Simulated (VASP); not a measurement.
# NaLiICl (P1) in VASP: single point with PBEsol

Aim: the single point of NaLiICl with PBEsol.

All numbers are computed with VASP 6.6.1; they aren't measurements. Logs are shortened: lines on timing, memory, paths and dates and some standing lists are left out, and cuts for length are marked.

**1. The cell of the first run**

The typed cell holds 16 atoms: a = 8.237 Å, b = 8.237 Å, c = 8.548 Å, α = 118.80°, β = 118.80°, γ = 90.00°.

**2. Single point, PBEsol**

File INCAR:

```
PREC = Accurate
ENCUT = 520
EDIFF = 1E-7
ISMEAR = -1
SIGMA = 0.0689
LREAL = Auto
LASPH = T
NELM = 100
ALGO = Normal
ISIF = 2
LWAVE = F
LCHARG = F
GGA = PS
NBANDS = 62
```

File KPOINTS:

```
Automatic mesh
0
Gamma
  2 2 2
  0.5 0.5 0.5
```

File POSCAR:

```
NaLiICl
1.0
    0.0000000000      8.2374674337      0.0000000000
   -8.2374674337      0.0000000000      0.0000000000
    4.1187337169     -4.1187337169      6.2565064181
Na Li I Cl
4 4 4 4
Direct
    0.5047627609      0.5000360654      0.4896611296
   -0.0161275736      0.4875052521      0.4912904734
    0.4969734078     -0.0121176489      0.4971836984
   -0.0098132582     -0.0090297649      0.4917821216
   -0.0301966784      0.5043116563      0.0009786612
    0.4753413742      0.5258010578      0.0058396807
    0.0352893730      0.0286060082      0.0211579740
    0.5367116528      0.0450003311      0.0348106412
    0.2460201664      0.2535607121     -0.0042619632
    0.7508539705      0.2455966164      0.0017831037
    0.2571109614      0.7520014156      0.0095495786
    0.7514549659      0.7528909655      0.0021846058
    0.2442301552      0.7512645117      0.4943327463
    0.7562318959      0.7577358775      0.5111363733
    0.2321748148      0.2403052263      0.4641272311
    0.7602295011      0.2376863730      0.5044887337
```

Potentials or basis: VASP PAW PBE potentials, release 64 (Na_pv, Li_sv, I, Cl).

Launch:

```sh
$ cat potpaw_PBE.64/Na_pv/POTCAR potpaw_PBE.64/Li_sv/POTCAR potpaw_PBE.64/I/POTCAR potpaw_PBE.64/Cl/POTCAR > POTCAR
$ mpirun -np 1 vasp_std > vasp.out
```

OUTCAR:

```text
PREC = Accurate
   ENCUT = 520
   EDIFF = 1E-7
   ISMEAR = -1
   LREAL = Auto
   LASPH = T
   NELM = 100
   ISIF = 2
   GGA = PS

 ion  position               nearest neighbor table
   1  0.505  0.500  0.490-   9 3.09
   2  0.984  0.488  0.491-  10 3.06
   3  0.497  0.988  0.497-  11 3.05  10 3.16
   4  0.990  0.991  0.492-  12 3.06   9 3.15
   5  0.970  0.504  0.001-  12 2.73  10 2.80   9 3.07  11 3.08
   6  0.475  0.526  0.006-  11 2.59   9 2.87  12 2.97
   7  0.035  0.029  0.021-   9 2.69  11 2.91  10 2.94
   8  0.537  0.045  0.035-  10 2.62   9 2.93  12 2.97
   9  0.246  0.254  0.996-   7 2.69   6 2.87   8 2.93   5 3.07   1 3.09   4 3.15
  10  0.751  0.246  0.002-   8 2.62   5 2.80   7 2.94   2 3.06   3 3.16
  11  0.257  0.752  0.010-   6 2.59   7 2.91   3 3.05   5 3.08
  12  0.751  0.753  0.002-   5 2.73   6 2.97   8 2.97   4 3.06
  13  0.244  0.751  0.494-
  14  0.756  0.758  0.511-
  15  0.232  0.240  0.464-
  16  0.760  0.238  0.504-

  LATTYP: Found a body centered tetragonal cell.
 ALAT       =     8.2374674337
 C/A-ratio  =     1.5190363952

  Lattice vectors:

 A1 = (   4.1187337168,   4.1187337169,  -6.2565064181)
 A2 = (  -4.1187337169,  -4.1187337168,  -6.2565064181)
 A3 = (  -4.1187337168,   4.1187337168,   6.2565064181)

Analysis of symmetry for initial positions (statically):
=====================================================================
 Subroutine PRICEL returns:
 Original cell was already a primitive cell.

 Routine SETGRP: Setting up the symmetry group for a
 body centered tetragonal supercell.

 Subroutine GETGRP returns: Found  1 space group operations
 (whereof  1 operations were pure point group operations)
 out of a pool of 16 trial point group operations.

The static configuration has the point symmetry C_1 .

Analysis of symmetry for dynamics (positions and initial velocities):
=====================================================================
 Subroutine PRICEL returns:
 Original cell was already a primitive cell.

 Routine SETGRP: Setting up the symmetry group for a
 body centered tetragonal supercell.

 Subroutine GETGRP returns: Found  1 space group operations
 (whereof  1 operations were pure point group operations)
 out of a pool of 16 trial point group operations.

The dynamic configuration has the point symmetry C_1 .

 Subroutine INISYM returns: Found  1 space group operations
 (whereof  1 operations are pure point group operations),
 and found     1 'primitive' translations

----------------------------------------------------------------------------------------

                                     Primitive cell

  volume of cell :     424.5407

  direct lattice vectors                    reciprocal lattice vectors
     0.000000000  8.237467434  0.000000000     0.000000000  0.121396535  0.079916804
    -8.237467434  0.000000000  0.000000000    -0.121396535  0.000000000  0.079916804
     4.118733717 -4.118733717  6.256506418     0.000000000  0.000000000  0.159833609

  length of vectors
     8.237467434  8.237467434  8.548204924     0.145340339  0.145340339  0.159833609

  position of ions in fractional coordinates (direct lattice)
     0.504762761  0.500036065  0.489661130
     0.983872426  0.487505252  0.491290473
     0.496973408  0.987882351  0.497183698
     0.990186742  0.990970235  0.491782122
     0.969803322  0.504311656  0.000978661
     0.475341374  0.525801058  0.005839681
[... 8 lines left out ...]
     0.232174815  0.240305226  0.464127231
     0.760229501  0.237686373  0.504488734

  ion indices of the primitive-cell ions
   primitive index   ion index
                 1           1
                 2           2
                 3           3
                 4           4
                 5           5
                 6           6
[... 8 lines left out ...]
                15          15
                16          16

----------------------------------------------------------------------------------------

 KPOINTS: Automatic mesh

Automatic generation of k-mesh.
 Grid dimensions read from file:
 generate k-points for:    2    2    2

 Generating k-lattice:

  Cartesian coordinates                     Fractional coordinates (reciprocal lattice)
     0.000000000  0.060698267  0.039958402     0.500000000  0.000000000  0.000000000
    -0.060698267  0.000000000  0.039958402     0.000000000  0.500000000  0.000000000
     0.000000000  0.000000000  0.079916804     0.000000000  0.000000000  0.500000000

  Length of vectors
     0.072670170  0.072670170  0.079916804

  Shift w.r.t. Gamma in fractional coordinates (k-lattice)
     0.500000000  0.500000000  0.500000000

 Subroutine IBZKPT returns following result:
 ===========================================

 Found      8 irreducible k-points:

 Following reciprocal coordinates:
            Coordinates               Weight
  0.250000  0.250000  0.250000      2.000000
  0.250000 -0.250000  0.500000      2.000000
 -0.250000  0.250000  0.250000      2.000000
  0.250000  0.250000  0.000000      2.000000
  0.250000 -0.250000  0.250000      2.000000
 -0.250000 -0.250000  0.500000      2.000000
 -0.250000 -0.250000  0.250000      2.000000
 -0.250000  0.250000  0.000000      2.000000
   k-points           NKPTS =      8   k-points in BZ     NKDIM =      8   number of bands    NBANDS=     62
   number of dos      NEDOS =    301   number of ions     NIONS =     16
   total plane-waves  NPLWV = 262144
   dimension x,y,z NGX =    64 NGY =   64 NGZ =   64
   dimension x,y,z NGXF=   128 NGYF=  128 NGZF=  128
   ions per type =               4   4   4   4
   NGX,Y,Z   is equivalent  to a cutoff of  12.92, 12.92, 12.45 a.u.
   NGXF,Y,Z  is equivalent  to a cutoff of  25.83, 25.83, 24.89 a.u.
 SYSTEM =  unknown system
   PREC   = accura    normal or accurate (medium, high low for compatibility)
   ISTART =      0    job   : 0-new  1-cont  2-samecut
   ICHARG =      2    charge: 1-file 2-atom 10-const
   ISPIN  =      1    spin polarized calculation?
   LNONCOLLINEAR =      F non collinear calculations
   LSORBIT =      F    spin-orbit coupling
   LASPH  =      T    aspherical Exc in radial PAW
   ENCUT  =  520.0 eV  38.22 Ry    6.18 a.u.  15.32 15.32 15.89*2*pi/ulx,y,z
   NELM   =    100;   NELMIN=  2; NELMDL= -5     # of ELM steps
   EDIFF  = 0.1E-06   stopping-criterion for ELM
   LREAL  =      T    real-space projection
   EDIFFG = 0.1E-05   stopping-criterion for IOM
   NSW    =      0    number of steps for IOM
   IBRION =     -1    ionic relax: 0-MD 1-quasi-New 2-CG
   NFREE  =      0    steps in history (QN), initial steepest desc. (CG)
   ISIF   =      2    stress and relaxation
   ISYM   =      2    0-nonsym 1-usesym 2-fastsym
   POTIM  = 0.5000    time-step for ionic-motion
   TEBEG  =    0.0;   TEEND  =   0.0 temperature during run
   PSTRESS=    0.0 pullay stress
   NELECT =      96.0000    total number of electrons
   NUPDOWN=      -1.0000    fix difference up-down
   EMIN   =  10.00;   EMAX   =-10.00  energy-range for DOS
   EFERMI =   0.00;   METHOD = LEGACY
   ISMEAR =    -1;   SIGMA  =   0.07  broadening in eV -4-tet -1-fermi 0-gaus
   EFERMI_NEDOS =   21; number of points for ismear=-14 and -15
   IALGO  =     38    algorithm
   IMIX   =      4    mixing-type and parameters
     AMIX     =   0.40;   BMIX     =  1.00
     AMIX_MAG =   1.60;   BMIX_MAG =  1.00
  volume/ion in A,a.u.               =      26.53       179.06
  Fermi-wavevector in a.u.,A,eV,Ry     =   0.997376  1.884767 13.534509  0.994758
  Thomas-Fermi vector in A             =   2.129528
   LORBIT       =      0    0 simple, 1 ext, 2 COOP (PROOUT), +10 PAW based schemes
   GGA     = PS    functional components
   LHFCALC =     F    Hartree Fock is set to
   AEXX    =    0.0000 exact exchange contribution
   IVDW    =     0    specifies the selected vdW correction
   LEPSILON=     F    determine dielectric tensor
   LRPA    =     F    only Hartree local field effects (RPA)
 non-spin polarized calculation
  energy-cutoff  :      520.00
  volume of cell :      424.54
 maximum number of plane-waves:     11444
 NGX is ok and might be reduce to    64
   NGX = 31   NGY = 31   NGZ = 31

 number of electron      96.0000003 magnetization

 Free energy of the ion-electron system (eV)
  ---------------------------------------------------
  ext. energy  EPLUGINS =         0.00000000
  ---------------------------------------------------
  free energy    TOTEN  =       -51.51301889 eV

  energy without entropy =      -51.51301889  energy(sigma->0) =      -51.51301889

 E-fermi :   2.0694     XC(G=0):  -8.0094

 val. band max:        0.3084284025   @ k =   0.2500   0.2500   0.0000
 cond. band min:       5.1924607078   @ k =  -0.2500   0.2500   0.0000
 fundamental gap:      4.8840323053
 Fermi energy:         2.0694405130

 k-point     1 :       0.2500    0.2500    0.2500
  band No.  band energies     occupation
      1     -43.9703      2.00000
      2     -43.9595      2.00000
      3     -43.9098      2.00000
      4     -43.7814      2.00000
      5     -21.2979      2.00000
      6     -21.2659      2.00000
[... 52 lines left out ...]
     59       7.4350      0.00000
     60       7.4821      0.00000

 k-point     2 :       0.2500   -0.2500    0.5000
  band No.  band energies     occupation
      1     -43.9703      2.00000
      2     -43.9595      2.00000
      3     -43.9098      2.00000
      4     -43.7814      2.00000
      5     -21.2979      2.00000
      6     -21.2659      2.00000
[... 52 lines left out ...]
     59       7.3336      0.00000
     60       7.4618      0.00000

 k-point     3 :      -0.2500    0.2500    0.2500
  band No.  band energies     occupation
      1     -43.9703      2.00000
      2     -43.9595      2.00000
      3     -43.9098      2.00000
      4     -43.7814      2.00000
      5     -21.2979      2.00000
      6     -21.2659      2.00000
[... 251 lines left out ...]
      6     -21.2659      2.00000
[... 52 lines left out ...]
     59       7.2703      0.00000
     60       7.4681      0.00000

 k-point     8 :      -0.2500    0.2500    0.0000
  band No.  band energies     occupation
      1     -43.9703      2.00000
      2     -43.9595      2.00000
      3     -43.9098      2.00000
      4     -43.7814      2.00000
      5     -21.2979      2.00000
      6     -21.2659      2.00000
[... 52 lines left out ...]
     59       7.2349      0.00000
     60       7.4583      0.00000
 [bands above 60 left out]

------------------------ aborting loop because EDIFF is reached ----------------------------------------

  FORCE on cell =-STRESS in cart. coord.  units (eV):
  Direction    XX          YY          ZZ          XY          YZ          ZX
  --------------------------------------------------------------------------------------
  -------------------------------------------------------------------------------------
  Total       -2.5934060     -2.7910868     -2.8613573     -0.0326957     -0.0437361     -0.0034333
  in kB       -9.7872745    -10.5333039    -10.7984980     -0.1233907     -0.1650561     -0.0129571
  external PRESSURE =     -10.3730255 kB  Pullay stress =       0.0000000 kB

 VOLUME and BASIS-vectors are now :
 -----------------------------------------------------------------------------
  energy-cutoff  :      520.00
  volume of cell :      424.54
      direct lattice vectors                 reciprocal lattice vectors
     0.000000000  8.237467434  0.000000000     0.000000000  0.121396535  0.079916804
    -8.237467434  0.000000000  0.000000000    -0.121396535  0.000000000  0.079916804
     4.118733717 -4.118733717  6.256506418     0.000000000  0.000000000  0.159833609

 POSITION                                       TOTAL-FORCE (eV/Angst)
 -----------------------------------------------------------------------------------
     -2.10225      2.14118      3.06357         0.007456     -0.151097      0.145367
     -1.99231      6.08112      3.07376        -0.087011      0.156406      0.187248
     -6.08988      2.04604      3.11063        -0.046232     -0.069371      0.065156
     -6.13757      6.13111      3.07684         0.039139      0.143988      0.056362
     -4.15022      7.98469      0.00612        -0.001349      0.276826      0.097550
     -4.30722      3.89156      0.03654         0.241850      0.394627      0.053161
[... 8 lines left out ...]
     -0.06789      0.00092      2.90382         0.030669      0.061830     -0.060439
      0.11992      4.18451      3.15634        -0.220682     -0.153305     -0.112096
 -----------------------------------------------------------------------------------
    total drift:                                0.002205      0.005700     -0.002358

  FREE ENERGIE OF THE ION-ELECTRON SYSTEM (eV)
  ---------------------------------------------------
  free  energy   TOTEN  =       -51.5130188894 eV

  energy  without entropy=      -51.5130188893  energy(sigma->0) =      -51.51301889
```

Run time: 12 min. Hardware: 1 thread of Intel Xeon 8259CL, shared host; peak memory 0.64 GiB.

What came out:

```
Free energy            : -51.5130 eV
Largest force          : 0.509 eV/Å
Band gap on the k mesh : 4.88 eV (least direct gap 4.92 eV)
```

Forces on the atoms (eV/Å):
```
Na   0.007 -0.151  0.145
Na  -0.087  0.156  0.187
Na  -0.046 -0.069  0.065
Na   0.039  0.144  0.056
Li  -0.001  0.277  0.098
Li   0.242  0.395  0.053
Li   0.237 -0.250  0.201
Li   0.393 -0.315  0.074
I   -0.116  0.213 -0.026
I   -0.280  0.102 -0.126
I   -0.313 -0.257 -0.199
I   -0.039 -0.133 -0.174
Cl   0.049 -0.004 -0.095
Cl   0.106 -0.017 -0.088
Cl   0.031  0.062 -0.060
Cl  -0.221 -0.153 -0.112
```

Caveat: the cutoff is under 1.25 times the usual one of these potentials, so pressure, stress and relaxed cells hold a basis-set (Pulay) error; the atoms stand as in a frame of molecular dynamics; the PAW data sets were made with another functional, which shifts forces and pressure a little; spin-orbit coupling is left out, which moves the levels of the heavy elements; a shifted mesh leaves out Γ, where band edges can lie. A k mesh can miss the band edges.
